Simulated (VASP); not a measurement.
# EuMn2P2 (P-3m1) in VASP: single point with r2SCAN+D4

Aim: the single point of EuMn2P2 with r2SCAN+D4.

Program: VASP 6.6.1. These are calculated values, not measurements. Logs are shortened: lines on timing, memory, paths and dates and some standing lists are left out, and cuts for length are marked.

### 1 The cell of the first run

Symmetry: P-3m1, No. 164, trigonal system. The conventional cell has a = 3.910 Å, b = 3.910 Å, c = 6.914 Å, α = 90.00°, β = 90.00°, γ = 120.00°. Eu (site symmetry -3m) has 6 P at 2.97 Å and 6 Mn at 3.48 Å within 3.9 Å. Within 3.1 Å of Mn (site symmetry 3m) lie 4 P at 2.34 to 2.37 Å and 3 Mn at 2.78 Å. Within 3.1 Å of P (site symmetry 3m) lie 4 Mn at 2.34 to 2.37 Å and 3 Eu at 2.97 Å.

### 2 Single point, r2SCAN+D4, collinear spin, ferromagnetic start

Contents of POSCAR:

```
EuMn2P2
1.0
    3.9098500000      0.0000000000      0.0000000000
   -1.9549300000      3.3860300000      0.0000000000
    0.0000000000      0.0000000000      6.9139200000
Eu Mn P
1 2 2
Direct
    0.0000000000      0.0000000000      0.0000000000
    0.6666666667      0.3333333333      0.6167800000
    0.3333333333      0.6666666667      0.3832200000
    0.6666666667      0.3333333333      0.2785200000
    0.3333333333      0.6666666667      0.7214800000
```

Contents of INCAR.step1:

```
  PREC = Accurate
  ENCUT = 520
  ISMEAR = 1
  SIGMA = 0.02
  LREAL = False
  LASPH = True
  NELM = 150
  ISPIN = 2
  MAGMOM = 7 4 4 0 0
  LMAXMIX = 6
  NBANDS = 38
  GGA = PE
  ALGO = Normal
  EDIFF = 1E-4
  LWAVE = True
  LCHARG = False
```

Contents of INCAR.step2:

```
  PREC = Accurate
  ENCUT = 520
  EDIFF = 1E-6
  ISMEAR = 1
  SIGMA = 0.02
  LREAL = False
  LASPH = True
  NELM = 150
  ALGO = Normal
  ISIF = 2
  LWAVE = False
  LCHARG = True
  ISPIN = 2
  MAGMOM = 7 4 4 0 0
  LORBIT = 11
  LMAXMIX = 6
  METAGGA = R2SCAN
  LMIXTAU = True
  IVDW = 13
  VDW_S6 = 1.0
  VDW_S8 = 0.6018749
  VDW_A1 = 0.51559235
  VDW_A2 = 5.77342911
  LELF = True
  LVHAR = True
  NBANDS = 38
  ISTART = 1
```

Contents of KPOINTS:

```
Automatic mesh
0
Gamma
  5 5 3
```

Potentials or basis: VASP PAW PBE potentials, release 64 (Eu, Mn_pv, P).

On the command line:

```console
$ cat potpaw_PBE.64/Eu/POTCAR potpaw_PBE.64/Mn_pv/POTCAR potpaw_PBE.64/P/POTCAR > POTCAR
$ cp INCAR.step1 INCAR
$ mpirun -np 1 vasp_std > vasp.out
$ cp INCAR.step2 INCAR
$ mpirun -np 1 vasp_std > vasp.out
```

OUTCAR:

```text
PREC = Accurate
   ENCUT = 520
   EDIFF = 1E-6
   ISMEAR = 1
   LREAL = False
   LASPH = True
   NELM = 150
   ISIF = 2
   ISPIN = 2
   LORBIT = 11
   METAGGA = R2SCAN
   IVDW = 13
   ISTART = 1

 ion  position               nearest neighbor table
   1  0.000  0.000  0.000-   4 2.97   5 2.97   4 2.97   5 2.97   4 2.97   5 2.97
   2  0.667  0.333  0.617-   4 2.34   5 2.37   5 2.37   5 2.37   3 2.78   3 2.78   3 2.78
   3  0.333  0.667  0.383-   5 2.34   4 2.37   4 2.37   4 2.37   2 2.78   2 2.78   2 2.78
   4  0.667  0.333  0.279-   2 2.34   3 2.37   3 2.37   3 2.37   1 2.97   1 2.97   1 2.97
   5  0.333  0.667  0.721-   3 2.34   2 2.37   2 2.37   2 2.37   1 2.97   1 2.97   1 2.97

  LATTYP: Found a hexagonal cell.
 ALAT       =     3.9098500000
 C/A-ratio  =     1.7683338235

  Lattice vectors:

 A1 = (   3.9098500000,   0.0000000000,   0.0000000000)
 A2 = (  -1.9549300000,   3.3860300000,   0.0000000000)
 A3 = (   0.0000000000,   0.0000000000,   6.9139200000)

Analysis of symmetry for initial positions (statically):
=====================================================================
 Subroutine PRICEL returns:
 Original cell was already a primitive cell.

 Routine SETGRP: Setting up the symmetry group for a
 hexagonal supercell.

 Subroutine GETGRP returns: Found 12 space group operations
 (whereof 12 operations were pure point group operations)
 out of a pool of 24 trial point group operations.

The static configuration has the point symmetry D_3d.

Analysis of symmetry for dynamics (positions and initial velocities):
=====================================================================
 Subroutine PRICEL returns:
 Original cell was already a primitive cell.

 Routine SETGRP: Setting up the symmetry group for a
 hexagonal supercell.

 Subroutine GETGRP returns: Found 12 space group operations
 (whereof 12 operations were pure point group operations)
 out of a pool of 24 trial point group operations.

The dynamic configuration has the point symmetry D_3d.

Analysis of structural, dynamic, and magnetic symmetry:
=====================================================================
 Subroutine PRICEL returns:
 Original cell was already a primitive cell.

 Routine SETGRP: Setting up the symmetry group for a
 hexagonal supercell.

 Subroutine GETGRP returns: Found 12 space group operations
 (whereof 12 operations were pure point group operations)
 out of a pool of 24 trial point group operations.

The overall configuration has the point symmetry D_3d.

 Subroutine INISYM returns: Found 12 space group operations
 (whereof 12 operations are pure point group operations),
 and found     1 'primitive' translations

----------------------------------------------------------------------------------------

                                     Primitive cell

  volume of cell :      91.5325

  direct lattice vectors                    reciprocal lattice vectors
     3.909850000  0.000000000  0.000000000     0.255764288  0.147665933  0.000000000
    -1.954930000  3.386030000  0.000000000     0.000000000  0.295331110  0.000000000
     0.000000000  0.000000000  6.913920000     0.000000000  0.000000000  0.144635749

  length of vectors
     3.909850000  3.909852998  6.913920000     0.295331337  0.295331110  0.144635749

  position of ions in fractional coordinates (direct lattice)
     0.000000000  0.000000000  0.000000000
     0.666666667  0.333333333  0.616780000
     0.333333333  0.666666667  0.383220000
     0.666666667  0.333333333  0.278520000
     0.333333333  0.666666667  0.721480000

  ion indices of the primitive-cell ions
   primitive index   ion index
                 1           1
                 2           2
                 3           3
                 4           4
                 5           5

----------------------------------------------------------------------------------------

 KPOINTS: Automatic mesh

Automatic generation of k-mesh.
[... 29 lines left out ...]
  0.200000  0.000000  0.333333      6.000000
  0.000000  0.200000  0.333333      6.000000
  0.400000  0.000000  0.333333      6.000000
  0.000000  0.400000  0.333333      6.000000
  0.200000  0.200000  0.333333     12.000000
  0.400000  0.200000  0.333333     12.000000
   k-points           NKPTS =     12   k-points in BZ     NKDIM =     12   number of bands    NBANDS=     38
   number of dos      NEDOS =    301   number of ions     NIONS =      5
   total plane-waves  NPLWV =  48600
   dimension x,y,z NGX =    30 NGY =   30 NGZ =   54
   dimension x,y,z NGXF=    60 NGYF=   60 NGZF=  108
   ions per type =               1   2   2
   NGX,Y,Z   is equivalent  to a cutoff of  12.76, 12.76, 12.98 a.u.
   NGXF,Y,Z  is equivalent  to a cutoff of  25.51, 25.51, 25.97 a.u.
 SYSTEM =  unknown system
   PREC   = accura    normal or accurate (medium, high low for compatibility)
   ISTART =      1    job   : 0-new  1-cont  2-samecut
   ICHARG =      0    charge: 1-file 2-atom 10-const
   ISPIN  =      2    spin polarized calculation?
   LNONCOLLINEAR =      F non collinear calculations
   LSORBIT =      F    spin-orbit coupling
   LASPH  =      T    aspherical Exc in radial PAW
   ENCUT  =  520.0 eV  38.22 Ry    6.18 a.u.   7.27  7.27 12.86*2*pi/ulx,y,z
   NELM   =    150;   NELMIN=  2; NELMDL=  0     # of ELM steps
   EDIFF  = 0.1E-05   stopping-criterion for ELM
   LREAL  =      F    real-space projection
   EDIFFG = 0.1E-04   stopping-criterion for IOM
   NSW    =      0    number of steps for IOM
   IBRION =     -1    ionic relax: 0-MD 1-quasi-New 2-CG
   NFREE  =      0    steps in history (QN), initial steepest desc. (CG)
   ISIF   =      2    stress and relaxation
   ISYM   =      2    0-nonsym 1-usesym 2-fastsym
   POTIM  = 0.5000    time-step for ionic-motion
   TEBEG  =    0.0;   TEEND  =   0.0 temperature during run
   PSTRESS=    0.0 pullay stress
   NELECT =      53.0000    total number of electrons
   NUPDOWN=      -1.0000    fix difference up-down
   EMIN   =  10.00;   EMAX   =-10.00  energy-range for DOS
   EFERMI =   0.00;   METHOD = LEGACY
   ISMEAR =     1;   SIGMA  =   0.02  broadening in eV -4-tet -1-fermi 0-gaus
   EFERMI_NEDOS =   21; number of points for ismear=-14 and -15
   IALGO  =     38    algorithm
   IMIX   =      4    mixing-type and parameters
     AMIX     =   0.40;   BMIX     =  1.00
     AMIX_MAG =   1.60;   BMIX_MAG =  1.00
  volume/ion in A,a.u.               =      18.31       123.54
  Fermi-wavevector in a.u.,A,eV,Ry     =   1.364505  2.578540 25.332321  1.861873
  Thomas-Fermi vector in A             =   2.490815
   LORBIT       =     11    0 simple, 1 ext, 2 COOP (PROOUT), +10 PAW based schemes
   METAGGA = R2SCAN    functional components
   LHFCALC =     F    Hartree Fock is set to
   AEXX    =    0.0000 exact exchange contribution
   IVDW    =    13    specifies the selected vdW correction
   LEPSILON=     F    determine dielectric tensor
   LRPA    =     F    only Hartree local field effects (RPA)
 spin polarized calculation
 Methfessel and Paxton  Order N= 1 SIGMA  =   0.02
  energy-cutoff  :      520.00
  volume of cell :       91.53
 maximum number of plane-waves:      2475
 NGX is ok and might be reduce to    30
   NGX = 15   NGY = 15   NGZ = 25

 number of electron      53.0000011 magnetization      12.8377162

 Free energy of the ion-electron system (eV)
  ---------------------------------------------------
  ext. energy  EPLUGINS =         0.00000000
  ---------------------------------------------------
  free energy    TOTEN  =       -91.44142448 eV

  energy without entropy =      -91.44101442  energy(sigma->0) =      -91.44128779

 E-fermi :   6.1902     XC(G=0): -11.5737

 val. band max:        6.1891392716   @ k =   0.4000   0.2000   0.3333
 cond. band min:       6.2028155457   @ k =   0.0000   0.4000   0.3333
 fundamental gap:      0.0136762741
 Fermi energy:         6.1901551816

 spin component 1

 k-point     1 :       0.0000    0.0000    0.0000
  band No.  band energies     occupation
      1     -45.5914      1.00000
      2     -45.5913      1.00000
      3     -45.5402      1.00000
      4     -45.5401      1.00000
      5     -45.3240      1.00000
      6     -45.2737      1.00000
[... 481 lines left out ...]
     37       9.9481      0.00000
     38      10.7691      0.00000
 Fermi energy:         6.1901551816

 spin component 2

 k-point     1 :       0.0000    0.0000    0.0000
  band No.  band energies     occupation
      1     -41.4798      1.00000
      2     -41.4154      1.00000
      3     -41.2795      1.00000
      4     -41.2793      1.00000
      5     -41.2132      1.00000
      6     -41.2130      1.00000
[... 481 lines left out ...]
     37      12.3034      0.00000
     38      12.4606      0.00000

------------------------ aborting loop because EDIFF is reached ----------------------------------------

  DFT-D4 for vdW energy calculation

  Edisp (eV):   -0.59237

  FORCE on cell =-STRESS in cart. coord.  units (eV):
  Direction    XX          YY          ZZ          XY          YZ          ZX
  --------------------------------------------------------------------------------------
  -------------------------------------------------------------------------------------
  Total      -0.85106    -0.85106    -1.15595     0.00000     0.00000     0.00000
  in kB     -14.89689   -14.89690   -20.23359     0.00002     0.00000     0.00000
  external pressure =      -16.68 kB  Pullay stress =        0.00 kB

 VOLUME and BASIS-vectors are now :
 -----------------------------------------------------------------------------
  energy-cutoff  :      520.00
  volume of cell :       91.53
      direct lattice vectors                 reciprocal lattice vectors
     3.909850000  0.000000000  0.000000000     0.255764288  0.147665933  0.000000000
    -1.954930000  3.386030000  0.000000000     0.000000000  0.295331110  0.000000000
     0.000000000  0.000000000  6.913920000     0.000000000  0.000000000  0.144635749

 POSITION                                       TOTAL-FORCE (eV/Angst)
 -----------------------------------------------------------------------------------
      0.00000      0.00000      0.00000        -0.000000      0.000000      0.000000
      1.95492      1.12868      4.26437         0.000000      0.000000     -0.025197
     -0.00000      2.25735      2.64955        -0.000000      0.000000      0.025197
      1.95492      1.12868      1.92566        -0.000000      0.000000     -0.013786
     -0.00000      2.25735      4.98826         0.000000     -0.000000      0.013786
 -----------------------------------------------------------------------------------
    total drift:                                0.000000      0.000000      0.000000

  FREE ENERGIE OF THE ION-ELECTRON SYSTEM (eV)
  ---------------------------------------------------
  free  energy   TOTEN  =       -92.0337983200 eV

  energy  without entropy=      -92.0333882593  energy(sigma->0) =      -92.03366163

 total charge

# of ion       s       p       d       f       tot
--------------------------------------------------
    1        2.043   5.792   0.409   6.557  14.801
    2        0.329   6.297   5.080   0.000  11.705
    3        0.329   6.297   5.080   0.000  11.705
    4        1.012   1.549   0.000   0.000   2.561
    5        1.012   1.549   0.000   0.000   2.561
--------------------------------------------------
tot          4.726  21.483  10.568   6.557  43.333

 magnetization (x)

# of ion       s       p       d       f       tot
--------------------------------------------------
    1       -0.024  -0.184   0.101   6.525   6.418
    2        0.027   0.033   2.938   0.000   2.998
    3        0.027   0.033   2.938   0.000   2.998
    4       -0.014  -0.137   0.000   0.000  -0.151
    5       -0.014  -0.137   0.000   0.000  -0.151
--------------------------------------------------
tot          0.003  -0.392   5.977   6.525  12.113
```

Wall time 28 min (1 thread of Intel Xeon Platinum 8259CL at 2.50GHz (Skylake/Cascade Lake), shared host); peak memory 0.33 GiB.

Results:

| Item | Value |
| --- | --- |
| Free energy | -92.0338 eV |
| Pressure | -1.7 GPa |
| Largest force | 0.025 eV/Å |
| Net moment | 12.84 μB per cell |
| Site moments | Eu +6.42; Mn +3.00; P -0.15 μB |
| Valence electrons inside the program's atomic spheres | Eu 14.80; Mn 11.71; P 2.56 |
| Dispersion energy per atom | -0.118 eV |

Forces in eV/Å, atoms in the order of the input:
```
Eu   0.000  0.000  0.000
Mn   0.000  0.000 -0.025
Mn   0.000  0.000  0.025
P    0.000  0.000 -0.014
P    0.000  0.000  0.014
```

Caveat: the k points lie up to 0.37 Å⁻¹ apart; the PAW data sets were made with another functional, which shifts forces and pressure a little; spin-orbit coupling is left out, which moves the levels of the heavy elements; without U or exact exchange the f levels are misplaced, which can shift volumes; only a ferromagnetic start was run, and an antiferromagnetic order may lie lower in energy; pairwise dispersion overbinds metals, which lowers pressure and volume. The state reached can hang on the start; a lower one may exist.
